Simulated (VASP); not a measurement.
# TiPd (Pm-3m) in VASP: single point with PBEsol

Aim: the single point of TiPd with PBEsol.

Program: VASP 6.6.1. These are calculated values, not measurements. Logs are shortened: lines on timing, memory, paths and dates and some standing lists are left out, and cuts for length are marked.

### 1 The cell of the first run

It takes space group Pm-3m (No. 221, cubic). Conventional cell: a = 3.085 Å, b = 3.085 Å, c = 3.085 Å, α = 90.00°, β = 90.00°, γ = 90.00°. Ti (site symmetry m-3m) has 8 Pd at 2.67 Å as nearest neighbours. Pd (site symmetry m-3m) is surrounded by 8 Ti at 2.67 Å.

### 2 Single point, PBEsol (strain -0.030 along x and y, -0.030 along z, atoms carried along)

INCAR reads:

```
ALGO     = Fast           # electronic algorithm
EDIFF    = 1E-6           # SCF threshold, eV
ENCUT    = 520            # plane-wave cutoff, eV
GGA      = PS             # functional
ISIF     = 2              # what is computed and relaxed
ISMEAR   = 0              # smearing method
LASPH    = True           # aspherical terms in the spheres
LCHARG   = False          # write CHGCAR
LREAL    = False          # projectors in reciprocal space
LWAVE    = False          # write WAVECAR
NBANDS   = 18             # bands
NELM     = 100            # most SCF steps
PREC     = Accurate       # precision mode
SIGMA    = 0.15           # smearing width, eV
```

KPOINTS reads:

```
k-points
0
Gamma
  16 16 16
```

POSCAR reads:

```
TiPd
1.0
    3.0846000000      0.0000000000      0.0000000000
    0.0000000000      3.0846000000      0.0000000000
    0.0000000000      0.0000000000      3.0846000000
Ti Pd
1 1
Direct
    0.5000000000      0.5000000000      0.5000000000
    0.0000000000      0.0000000000      0.0000000000
```

Potentials or basis: VASP PAW PBE potentials, release 64 (Ti_sv, Pd).

Launch:

```bash
> cat potpaw_PBE.64/Ti_sv/POTCAR potpaw_PBE.64/Pd/POTCAR > POTCAR
> mpirun -np 1 vasp_std > vasp.out
```

OUTCAR:

```text
EDIFF = 1E-6
   ENCUT = 520
   GGA = PS
   ISIF = 2
   ISMEAR = 0
   LASPH = True
   LREAL = False
   NELM = 100
   PREC = Accurate

 ion  position               nearest neighbor table
   1  0.500  0.500  0.500-   2 2.67   2 2.67   2 2.67   2 2.67   2 2.67   2 2.67   2 2.67   2 2.67

   2  0.000  0.000  0.000-   1 2.67   1 2.67   1 2.67   1 2.67   1 2.67   1 2.67   1 2.67   1 2.67

  LATTYP: Found a simple cubic cell.
 ALAT       =     3.0846000000

  Lattice vectors:

 A1 = (   3.0846000000,   0.0000000000,   0.0000000000)
 A2 = (   0.0000000000,   3.0846000000,   0.0000000000)
 A3 = (   0.0000000000,   0.0000000000,   3.0846000000)

Analysis of symmetry for initial positions (statically):
=====================================================================
 Subroutine PRICEL returns:
 Original cell was already a primitive cell.

 Routine SETGRP: Setting up the symmetry group for a
 simple cubic supercell.

 Subroutine GETGRP returns: Found 48 space group operations
 (whereof 48 operations were pure point group operations)
 out of a pool of 48 trial point group operations.

The static configuration has the point symmetry O_h .

Analysis of symmetry for dynamics (positions and initial velocities):
=====================================================================
 Subroutine PRICEL returns:
 Original cell was already a primitive cell.

 Routine SETGRP: Setting up the symmetry group for a
 simple cubic supercell.

 Subroutine GETGRP returns: Found 48 space group operations
 (whereof 48 operations were pure point group operations)
 out of a pool of 48 trial point group operations.

The dynamic configuration has the point symmetry O_h .

 Subroutine INISYM returns: Found 48 space group operations
 (whereof 48 operations are pure point group operations),
 and found     1 'primitive' translations

----------------------------------------------------------------------------------------

                                     Primitive cell

  volume of cell :      29.3492

  direct lattice vectors                    reciprocal lattice vectors
     3.084600000  0.000000000  0.000000000     0.324191143  0.000000000  0.000000000
     0.000000000  3.084600000  0.000000000     0.000000000  0.324191143  0.000000000
     0.000000000  0.000000000  3.084600000     0.000000000  0.000000000  0.324191143

  length of vectors
     3.084600000  3.084600000  3.084600000     0.324191143  0.324191143  0.324191143

  position of ions in fractional coordinates (direct lattice)
     0.500000000  0.500000000  0.500000000
     0.000000000  0.000000000  0.000000000

  ion indices of the primitive-cell ions
   primitive index   ion index
                 1           1
                 2           2

----------------------------------------------------------------------------------------

 KPOINTS: k-points

Automatic generation of k-mesh.
 Grid dimensions read from file:
 generate k-points for:   16   16   16

 Generating k-lattice:

  Cartesian coordinates                     Fractional coordinates (reciprocal lattice)
     0.020261946  0.000000000  0.000000000     0.062500000  0.000000000  0.000000000
     0.000000000  0.020261946  0.000000000     0.000000000  0.062500000  0.000000000
     0.000000000  0.000000000  0.020261946     0.000000000  0.000000000  0.062500000

  Length of vectors
     0.020261946  0.020261946  0.020261946

  Shift w.r.t. Gamma in fractional coordinates (k-lattice)
     0.000000000  0.000000000  0.000000000

 Subroutine IBZKPT returns following result:
 ===========================================

 Found    165 irreducible k-points:

 Following reciprocal coordinates:
            Coordinates               Weight
  0.000000  0.000000  0.000000      1.000000
  0.062500  0.000000  0.000000      6.000000
  0.125000  0.000000  0.000000      6.000000
  0.187500  0.000000  0.000000      6.000000
  0.250000  0.000000  0.000000      6.000000
  0.312500  0.000000  0.000000      6.000000
[... 16 lines left out ...]
  0.437500  0.125000  0.000000     24.000000
  0.500000  0.125000  0.000000     12.000000
 [... further k-points ...]
   k-points           NKPTS =    165   k-points in BZ     NKDIM =    165   number of bands    NBANDS=     18
   number of dos      NEDOS =    301   number of ions     NIONS =      2
   total plane-waves  NPLWV =  13824
   dimension x,y,z NGX =    24 NGY =   24 NGZ =   24
   dimension x,y,z NGXF=    48 NGYF=   48 NGZF=   48
   ions per type =               1   1
   NGX,Y,Z   is equivalent  to a cutoff of  12.93, 12.93, 12.93 a.u.
   NGXF,Y,Z  is equivalent  to a cutoff of  25.87, 25.87, 25.87 a.u.
 SYSTEM =  unknown system
   PREC   = accura    normal or accurate (medium, high low for compatibility)
   ISTART =      0    job   : 0-new  1-cont  2-samecut
   ICHARG =      2    charge: 1-file 2-atom 10-const
   ISPIN  =      1    spin polarized calculation?
   LNONCOLLINEAR =      F non collinear calculations
   LSORBIT =      F    spin-orbit coupling
   LASPH  =      T    aspherical Exc in radial PAW
   ENCUT  =  520.0 eV  38.22 Ry    6.18 a.u.   5.74  5.74  5.74*2*pi/ulx,y,z
   NELM   =    100;   NELMIN=  2; NELMDL= -5     # of ELM steps
   EDIFF  = 0.1E-05   stopping-criterion for ELM
   LREAL  =      F    real-space projection
[... 7 lines left out ...]
   TEBEG  =    0.0;   TEEND  =   0.0 temperature during run
   PSTRESS=    0.0 pullay stress
   NELECT =      22.0000    total number of electrons
   NUPDOWN=      -1.0000    fix difference up-down
   EMIN   =  10.00;   EMAX   =-10.00  energy-range for DOS
   EFERMI =   0.00;   METHOD = LEGACY
   ISMEAR =     0;   SIGMA  =   0.15  broadening in eV -4-tet -1-fermi 0-gaus
   EFERMI_NEDOS =   21; number of points for ismear=-14 and -15
   IALGO  =     68    algorithm
   IMIX   =      4    mixing-type and parameters
     AMIX     =   0.40;   BMIX     =  1.00
     AMIX_MAG =   1.60;   BMIX_MAG =  1.00
  volume/ion in A,a.u.               =      14.67        99.03
  Fermi-wavevector in a.u.,A,eV,Ry     =   1.487134  2.810276 30.090217  2.211569
  Thomas-Fermi vector in A             =   2.600333
   LORBIT       =      0    0 simple, 1 ext, 2 COOP (PROOUT), +10 PAW based schemes
   GGA     = PS    functional components
   LHFCALC =     F    Hartree Fock is set to
   AEXX    =    0.0000 exact exchange contribution
   IVDW    =     0    specifies the selected vdW correction
   LEPSILON=     F    determine dielectric tensor
   LRPA    =     F    only Hartree local field effects (RPA)
 non-spin polarized calculation
 RMM-DIIS sequential band-by-band and
 Gauss-broadening in eV      SIGMA  =   0.15
  energy-cutoff  :      520.00
  volume of cell :       29.35
 maximum number of plane-waves:       840
 NGX is ok and might be reduce to    24
   NGX = 11   NGY = 11   NGZ = 11

 number of electron      22.0000007 magnetization

 Free energy of the ion-electron system (eV)
  ---------------------------------------------------
  ext. energy  EPLUGINS =         0.00000000
  ---------------------------------------------------
  free energy    TOTEN  =       -15.23575354 eV

  energy without entropy =      -15.20126701  energy(sigma->0) =      -15.21851028

 E-fermi :  10.8141     XC(G=0): -12.9568

 val. band max:       10.8123566651   @ k =   0.2500   0.1250   0.0625
 cond. band min:      10.8248217847   @ k =   0.3750   0.1875   0.1875
 fundamental gap:      0.0124651195
 Fermi energy:        10.8140934066

 k-point     1 :       0.0000    0.0000    0.0000
  band No.  band energies     occupation
      1     -46.3529      2.00000
      2     -22.5951      2.00000
      3     -22.5951      2.00000
      4     -22.5951      2.00000
      5       2.9962      2.00000
      6       5.0622      2.00000
[... 10 lines left out ...]
     17      19.2536      0.00000
     18      19.2536      0.00000

 k-point     2 :       0.0625    0.0000    0.0000
  band No.  band energies     occupation
      1     -46.3521      2.00000
      2     -22.6040      2.00000
      3     -22.5947      2.00000
      4     -22.5947      2.00000
      5       3.0734      2.00000
      6       5.0916      2.00000
[... 10 lines left out ...]
     17      19.4620      0.00000
     18      19.4622      0.00000

 k-point     3 :       0.1250    0.0000    0.0000
  band No.  band energies     occupation
      1     -46.3496      2.00000
      2     -22.6291      2.00000
      3     -22.5935      2.00000
      4     -22.5935      2.00000
      5       3.3003      2.00000
      6       5.1780      2.00000
[... 10 lines left out ...]
     17      20.0394      0.00000
     18      20.0394      0.00000

 k-point     4 :       0.1875    0.0000    0.0000
  band No.  band energies     occupation
      1     -46.3459      2.00000
      2     -22.6665      2.00000
      3     -22.5916      2.00000
      4     -22.5916      2.00000
      5       3.6619      2.00000
      6       5.3151      2.00000
[... 10 lines left out ...]
     17      20.8884      0.00000
     18      20.8884      0.00000

 k-point     5 :       0.2500    0.0000    0.0000
  band No.  band energies     occupation
      1     -46.3415      2.00000
      2     -22.7104      2.00000
      3     -22.5895      2.00000
      4     -22.5895      2.00000
      5       4.1286      2.00000
      6       5.4911      2.00000
[... 10 lines left out ...]
     17      21.9229      0.00000
     18      21.9229      0.00000

 k-point     6 :       0.3125    0.0000    0.0000
  band No.  band energies     occupation
      1     -46.3370      2.00000
      2     -22.7540      2.00000
      3     -22.5873      2.00000
      4     -22.5873      2.00000
      5       4.6453      2.00000
      6       5.6870      2.00000
[... 307 lines left out ...]
 k-point    21 :       0.3125    0.1250    0.0000
  band No.  band energies     occupation
      1     -46.3341      2.00000
      2     -22.7495      2.00000
      3     -22.6180      2.00000
      4     -22.5844      2.00000
      5       4.8156      2.00000
      6       5.7754      2.00000
[... 10 lines left out ...]
     17      21.3887      0.00000
     18      23.3606      0.00000

 k-point    22 :       0.3750    0.1250    0.0000
  band No.  band energies     occupation
      1     -46.3305      2.00000
      2     -22.7855      2.00000
      3     -22.6155      2.00000
      4     -22.5823      2.00000
      5       5.2304      2.00000
      6       5.9500      2.00000
[... 10 lines left out ...]
     17      22.3038      0.00000
     18      24.5235      0.00000

 k-point    23 :       0.4375    0.1250    0.0000
  band No.  band energies     occupation
      1     -46.3281      2.00000
      2     -22.8094      2.00000
      3     -22.6139      2.00000
      4     -22.5809      2.00000
      5       5.5185      2.00000
      6       6.1089      2.00000
[... 10 lines left out ...]
     17      23.1599      0.00000
     18      25.1434      0.00000

 k-point    24 :       0.5000    0.1250    0.0000
  band No.  band energies     occupation
      1     -46.3272      2.00000
      2     -22.8178      2.00000
      3     -22.6133      2.00000
      4     -22.5804      2.00000
      5       5.6218      2.00000
      6       6.2161      2.00000
[... 10 lines left out ...]
     17      23.7038      0.00000
     18      24.5757      0.00000

 [... further k-points ...]
[... 5 lines left out ...]
  --------------------------------------------------------------------------------------
  -------------------------------------------------------------------------------------
  Total        1.5752972      1.5752972      1.5752972     -0.0000000     -0.0000000      0.0000000
  in kB       85.9956566     85.9956566     85.9956566     -0.0000000     -0.0000000      0.0000000
  external PRESSURE =      85.9956566 kB  Pullay stress =       0.0000000 kB

 VOLUME and BASIS-vectors are now :
 -----------------------------------------------------------------------------
  energy-cutoff  :      520.00
  volume of cell :       29.35
      direct lattice vectors                 reciprocal lattice vectors
     3.084600000  0.000000000  0.000000000     0.324191143  0.000000000  0.000000000
     0.000000000  3.084600000  0.000000000     0.000000000  0.324191143  0.000000000
     0.000000000  0.000000000  3.084600000     0.000000000  0.000000000  0.324191143

 POSITION                                       TOTAL-FORCE (eV/Angst)
 -----------------------------------------------------------------------------------
      1.54230      1.54230      1.54230         0.000000      0.000000      0.000000
      0.00000      0.00000      0.00000         0.000000      0.000000      0.000000
 -----------------------------------------------------------------------------------
    total drift:                                0.000000      0.000000     -0.000000

  FREE ENERGIE OF THE ION-ELECTRON SYSTEM (eV)
  ---------------------------------------------------
  free  energy   TOTEN  =       -15.2357535419 eV

  energy  without entropy=      -15.2012670141  energy(sigma->0) =      -15.21851028
```

It took 1.8 min on 1 thread of Intel Xeon Platinum 8259CL at 2.50GHz (Skylake/Cascade Lake), shared host; peak memory 0.21 GiB.

Results:

- Free energy: -15.2358 eV
- Pressure: 8.6 GPa
- Band gap on the k mesh: none (metal or under the smearing width)

Caveat: the PAW data sets were made with another functional, which shifts forces and pressure a little.
